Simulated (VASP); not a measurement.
# NbMoW (Fmm2) in VASP: notebook, part 2 of 2

VASP 6.6.1.

## Step 3: Single point, LDA

This run uses another cell than the first one, of 16.55 Å³/atom.

The input, INCAR:

```
PREC = Accurate
ENCUT = 500
EDIFF = 1E-6
ISMEAR = -1
SIGMA = 0.05
LREAL = False
LASPH = True
NELM = 120
ALGO = Normal
ISIF = 2
LWAVE = False
LCHARG = True
GGA = CA
LELF = True
LVHAR = True
NBANDS = 28
GGA_COMPAT = False
```

The input, KPOINTS:

```
regular mesh
0
Gamma
  10 10 10
```

The input, POSCAR:

```
NbMoW
1.0
    0.0000000000      2.2731620400      6.8081709800
    1.6042832100      0.0000000000      6.8081709800
    1.6042832100      2.2731620400      0.0000000000
W Mo Nb
1 1 1
Direct
    0.6630704200      0.6630704200      0.3369295800
    0.0032510500      0.0032510500      0.9967489500
    0.3336775400      0.3336775400      0.6663224600
```

Potentials or basis: VASP PAW LDA potentials, release 64 (W_sv, Mo_sv, Nb_sv).

Command:

```sh
> cat potpaw_LDA.64/W_sv/POTCAR potpaw_LDA.64/Mo_sv/POTCAR potpaw_LDA.64/Nb_sv/POTCAR > POTCAR
> mpirun -np 1 vasp_std > vasp.out
```

OUTCAR:

```text
PREC = Accurate
   ENCUT = 500
   EDIFF = 1E-6
   ISMEAR = -1
   LREAL = False
   LASPH = True
   NELM = 120
   ISIF = 2
   GGA = CA

 ion  position               nearest neighbor table
   1  0.663  0.663  0.337-   2 2.70   2 2.70   3 2.82   3 2.82   2 3.15   2 3.15   3 3.25   3 3.25

   2  0.003  0.003  0.997-   1 2.70   1 2.70   3 2.81   3 2.81   1 3.15   1 3.15   3 3.24   3 3.24

   3  0.334  0.334  0.666-   2 2.81   2 2.81   1 2.82   1 2.82   2 3.24   2 3.24   1 3.25   1 3.25

  LATTYP: Found a face centered orthorhombic cell.
 ALAT       =     3.2085664200
 B/A-ratio  =     1.4169331361
 C/A-ratio  =     4.2437463271

  Lattice vectors:

 A1 = (   0.0000000000,   2.2731620400,   6.8081709800)
 A2 = (   1.6042832100,   0.0000000000,   6.8081709800)
 A3 = (   1.6042832100,   2.2731620400,   0.0000000000)

Analysis of symmetry for initial positions (statically):
=====================================================================
 Subroutine PRICEL returns:
 Original cell was already a primitive cell.

 Routine SETGRP: Setting up the symmetry group for a
 face centered orthorhombic supercell.

 Subroutine GETGRP returns: Found  4 space group operations
 (whereof  4 operations were pure point group operations)
 out of a pool of  8 trial point group operations.

The static configuration has the point symmetry C_2v.

Analysis of symmetry for dynamics (positions and initial velocities):
=====================================================================
 Subroutine PRICEL returns:
 Original cell was already a primitive cell.

 Routine SETGRP: Setting up the symmetry group for a
 face centered orthorhombic supercell.

 Subroutine GETGRP returns: Found  4 space group operations
 (whereof  4 operations were pure point group operations)
 out of a pool of  8 trial point group operations.

The dynamic configuration has the point symmetry C_2v.

 Subroutine INISYM returns: Found  4 space group operations
 (whereof  4 operations are pure point group operations),
 and found     1 'primitive' translations

----------------------------------------------------------------------------------------

                                     Primitive cell

  volume of cell :      49.6560

  direct lattice vectors                    reciprocal lattice vectors
     0.000000000  2.273162040  6.808170980    -0.311665669  0.219957923  0.073441164
     1.604283210  0.000000000  6.808170980     0.311665669 -0.219957923  0.073441164
     1.604283210  2.273162040  0.000000000     0.311665669  0.219957923 -0.073441164

  length of vectors
     7.177635945  6.994634852  2.782263517     0.388472112  0.388472112  0.388472112

  position of ions in fractional coordinates (direct lattice)
     0.663070420  0.663070420  0.336929580
     0.003251050  0.003251050  0.996748950
     0.333677540  0.333677540  0.666322460

  ion indices of the primitive-cell ions
   primitive index   ion index
                 1           1
                 2           2
                 3           3

----------------------------------------------------------------------------------------

 KPOINTS: regular mesh

Automatic generation of k-mesh.
 Grid dimensions read from file:
 generate k-points for:   10   10   10

 Generating k-lattice:

  Cartesian coordinates                     Fractional coordinates (reciprocal lattice)
    -0.031166567  0.021995792  0.007344116     0.100000000  0.000000000 -0.000000000
     0.031166567 -0.021995792  0.007344116     0.000000000  0.100000000  0.000000000
     0.031166567  0.021995792 -0.007344116    -0.000000000  0.000000000  0.100000000

  Length of vectors
     0.038847211  0.038847211  0.038847211

  Shift w.r.t. Gamma in fractional coordinates (k-lattice)
     0.000000000  0.000000000  0.000000000

 Subroutine IBZKPT returns following result:
 ===========================================

 Found    171 irreducible k-points:

 Following reciprocal coordinates:
            Coordinates               Weight
  0.000000  0.000000  0.000000      1.000000
  0.100000  0.000000 -0.000000      8.000000
  0.200000  0.000000 -0.000000      8.000000
  0.300000  0.000000  0.000000      8.000000
  0.400000  0.000000  0.000000      8.000000
  0.500000  0.000000  0.000000      4.000000
[... 16 lines left out ...]
  0.300000  0.300000  0.000000      2.000000
  0.400000  0.300000 -0.000000      8.000000
 [... further k-points ...]
   k-points           NKPTS =    171   k-points in BZ     NKDIM =    171   number of bands    NBANDS=     28
   number of dos      NEDOS =    301   number of ions     NIONS =      3
   total plane-waves  NPLWV =  58320
   dimension x,y,z NGX =    54 NGY =   54 NGZ =   20
   dimension x,y,z NGXF=   108 NGYF=  108 NGZF=   40
   ions per type =               1   1   1
   NGX,Y,Z   is equivalent  to a cutoff of  12.51, 12.83, 11.95 a.u.
   NGXF,Y,Z  is equivalent  to a cutoff of  25.01, 25.67, 23.90 a.u.
 SYSTEM =  unknown system
   PREC   = accura    normal or accurate (medium, high low for compatibility)
   ISTART =      0    job   : 0-new  1-cont  2-samecut
   ICHARG =      2    charge: 1-file 2-atom 10-const
   ISPIN  =      1    spin polarized calculation?
   LNONCOLLINEAR =      F non collinear calculations
   LSORBIT =      F    spin-orbit coupling
   LASPH  =      T    aspherical Exc in radial PAW
   ENCUT  =  500.0 eV  36.75 Ry    6.06 a.u.  13.09 12.75  5.07*2*pi/ulx,y,z
   NELM   =    120;   NELMIN=  2; NELMDL= -5     # of ELM steps
   EDIFF  = 0.1E-05   stopping-criterion for ELM
   LREAL  =      F    real-space projection
   EDIFFG = 0.1E-04   stopping-criterion for IOM
   NSW    =      0    number of steps for IOM
   IBRION =     -1    ionic relax: 0-MD 1-quasi-New 2-CG
   NFREE  =      0    steps in history (QN), initial steepest desc. (CG)
   ISIF   =      2    stress and relaxation
   ISYM   =      2    0-nonsym 1-usesym 2-fastsym
   POTIM  = 0.5000    time-step for ionic-motion
   TEBEG  =    0.0;   TEEND  =   0.0 temperature during run
   PSTRESS=    0.0 pullay stress
   NELECT =      41.0000    total number of electrons
   NUPDOWN=      -1.0000    fix difference up-down
   EMIN   =  10.00;   EMAX   =-10.00  energy-range for DOS
   EFERMI =   0.00;   METHOD = LEGACY
   ISMEAR =    -1;   SIGMA  =   0.05  broadening in eV -4-tet -1-fermi 0-gaus
   EFERMI_NEDOS =   21; number of points for ismear=-14 and -15
   IALGO  =     38    algorithm
   IMIX   =      4    mixing-type and parameters
     AMIX     =   0.40;   BMIX     =  1.00
     AMIX_MAG =   1.60;   BMIX_MAG =  1.00
  volume/ion in A,a.u.               =      16.55       111.70
  Fermi-wavevector in a.u.,A,eV,Ry     =   1.535838  2.902314 32.093412  2.358799
  Thomas-Fermi vector in A             =   2.642571
   LORBIT       =      0    0 simple, 1 ext, 2 COOP (PROOUT), +10 PAW based schemes
   GGA     = CA    functional components
   LHFCALC =     F    Hartree Fock is set to
   AEXX    =    0.0000 exact exchange contribution
   IVDW    =     0    specifies the selected vdW correction
   LEPSILON=     F    determine dielectric tensor
   LRPA    =     F    only Hartree local field effects (RPA)
 non-spin polarized calculation
  energy-cutoff  :      500.00
  volume of cell :       49.66
 maximum number of plane-waves:      1280
 NGX is ok and might be reduce to    54
   NGX = 27   NGY = 25   NGZ = 11

 number of electron      40.9999998 magnetization

 Free energy of the ion-electron system (eV)
  ---------------------------------------------------
  ext. energy  EPLUGINS =         0.00000000
  ---------------------------------------------------
  free energy    TOTEN  =       -37.64640416 eV

  energy without entropy =      -37.63427409  energy(sigma->0) =      -37.64033913

 E-fermi :  11.2949     XC(G=0): -13.3416

 val. band max:       11.2885846253   @ k =   0.5000   0.5000   0.0000
 cond. band min:      11.2967200097   @ k =   0.3000   0.2000   0.0000
 fundamental gap:      0.0081353844
 Fermi energy:        11.2948602328

 k-point     1 :       0.0000    0.0000    0.0000
  band No.  band energies     occupation
      1     -61.9982      2.00000
      2     -49.1221      2.00000
      3     -42.7736      2.00000
      4     -26.5454      2.00000
      5     -26.1443      2.00000
      6     -25.9384      2.00000
[... 20 lines left out ...]
     27      14.4237      0.00000
[... 691 lines left out ...]
      6     -25.9776      2.00000
[... 20 lines left out ...]
     27      14.1459      0.00000
     28      14.3856      0.00000

 [... further k-points ...]

------------------------ aborting loop because EDIFF is reached ----------------------------------------

  FORCE on cell =-STRESS in cart. coord.  units (eV):
  Direction    XX          YY          ZZ          XY          YZ          ZX
  --------------------------------------------------------------------------------------
  -------------------------------------------------------------------------------------
  Total       -3.4507205     -3.4061527     -3.4230195      0.0000000      0.0000000      0.0000000
  in kB     -111.3392986   -109.9012960   -110.4455107      0.0000000      0.0000000      0.0000000
  external PRESSURE =    -110.5620351 kB  Pullay stress =       0.0000000 kB

 VOLUME and BASIS-vectors are now :
 -----------------------------------------------------------------------------
  energy-cutoff  :      500.00
  volume of cell :       49.66
      direct lattice vectors                 reciprocal lattice vectors
     0.000000000  2.273162040  6.808170980    -0.311665669  0.219957923  0.073441164
     1.604283210  0.000000000  6.808170980     0.311665669 -0.219957923  0.073441164
     1.604283210  2.273162040  0.000000000     0.311665669  0.219957923 -0.073441164

 POSITION                                       TOTAL-FORCE (eV/Angst)
 -----------------------------------------------------------------------------------
      1.60428      2.27316      9.02859         0.000000      0.000000      0.178470
      1.60428      2.27316      0.04427         0.000000      0.000000     -0.152431
      1.60428      2.27316      4.54347         0.000000      0.000000     -0.026040
 -----------------------------------------------------------------------------------
    total drift:                                0.000006      0.000005      0.000574

  FREE ENERGIE OF THE ION-ELECTRON SYSTEM (eV)
  ---------------------------------------------------
  free  energy   TOTEN  =       -37.6464041597 eV

  energy  without entropy=      -37.6342740908  energy(sigma->0) =      -37.64033913
```

Wall time 8.4 min (1 thread of Intel Xeon 8259CL, shared host); peak memory 0.37 GiB.

Results:

```
Free energy            : -37.6464 eV
Pressure               : -11.1 GPa
Largest force          : 0.178 eV/Å
Band gap on the k mesh : zero (an odd number of electrons rules out a gap without spin polarisation)
```

Forces on the atoms (eV/Å):
```
W    0.000  0.000  0.178
Mo   0.000  0.000 -0.152
Nb   0.000  0.000 -0.026
```

Levels at points of the mesh, in eV from the Fermi level:
| k point | band 18 | band 19 | band 20 | band 21 | band 22 | band 23 | band 24 | band 25 |
| --- | --- | --- | --- | --- | --- | --- | --- | --- |
| (0.00, 0.00, 0.00) | -0.67 | -0.58 | -0.55 | -0.39 | -0.06 | 1.83 | 1.99 | 2.35 |
| (0.50, 0.00, 0.00) | -2.06 | -0.57 | -0.34 | 1.72 | 1.89 | 2.25 | 2.64 | 3.18 |
| (0.50, 0.50, 0.00) | -0.89 | -0.76 | -0.63 | -0.01 | 1.20 | 1.41 | 1.88 | 1.96 |
| (0.50, 0.00, 0.50) | -2.72 | 1.76 | 1.78 | 1.85 | 2.10 | 2.33 | 2.85 | 3.30 |
| (0.00, 0.50, 0.50) | -1.31 | -1.11 | -0.93 | 0.85 | 1.24 | 4.29 | 5.10 | 5.15 |

Caveat: the cell stands under tension; spin-orbit coupling is left out, which moves the levels of the heavy elements.
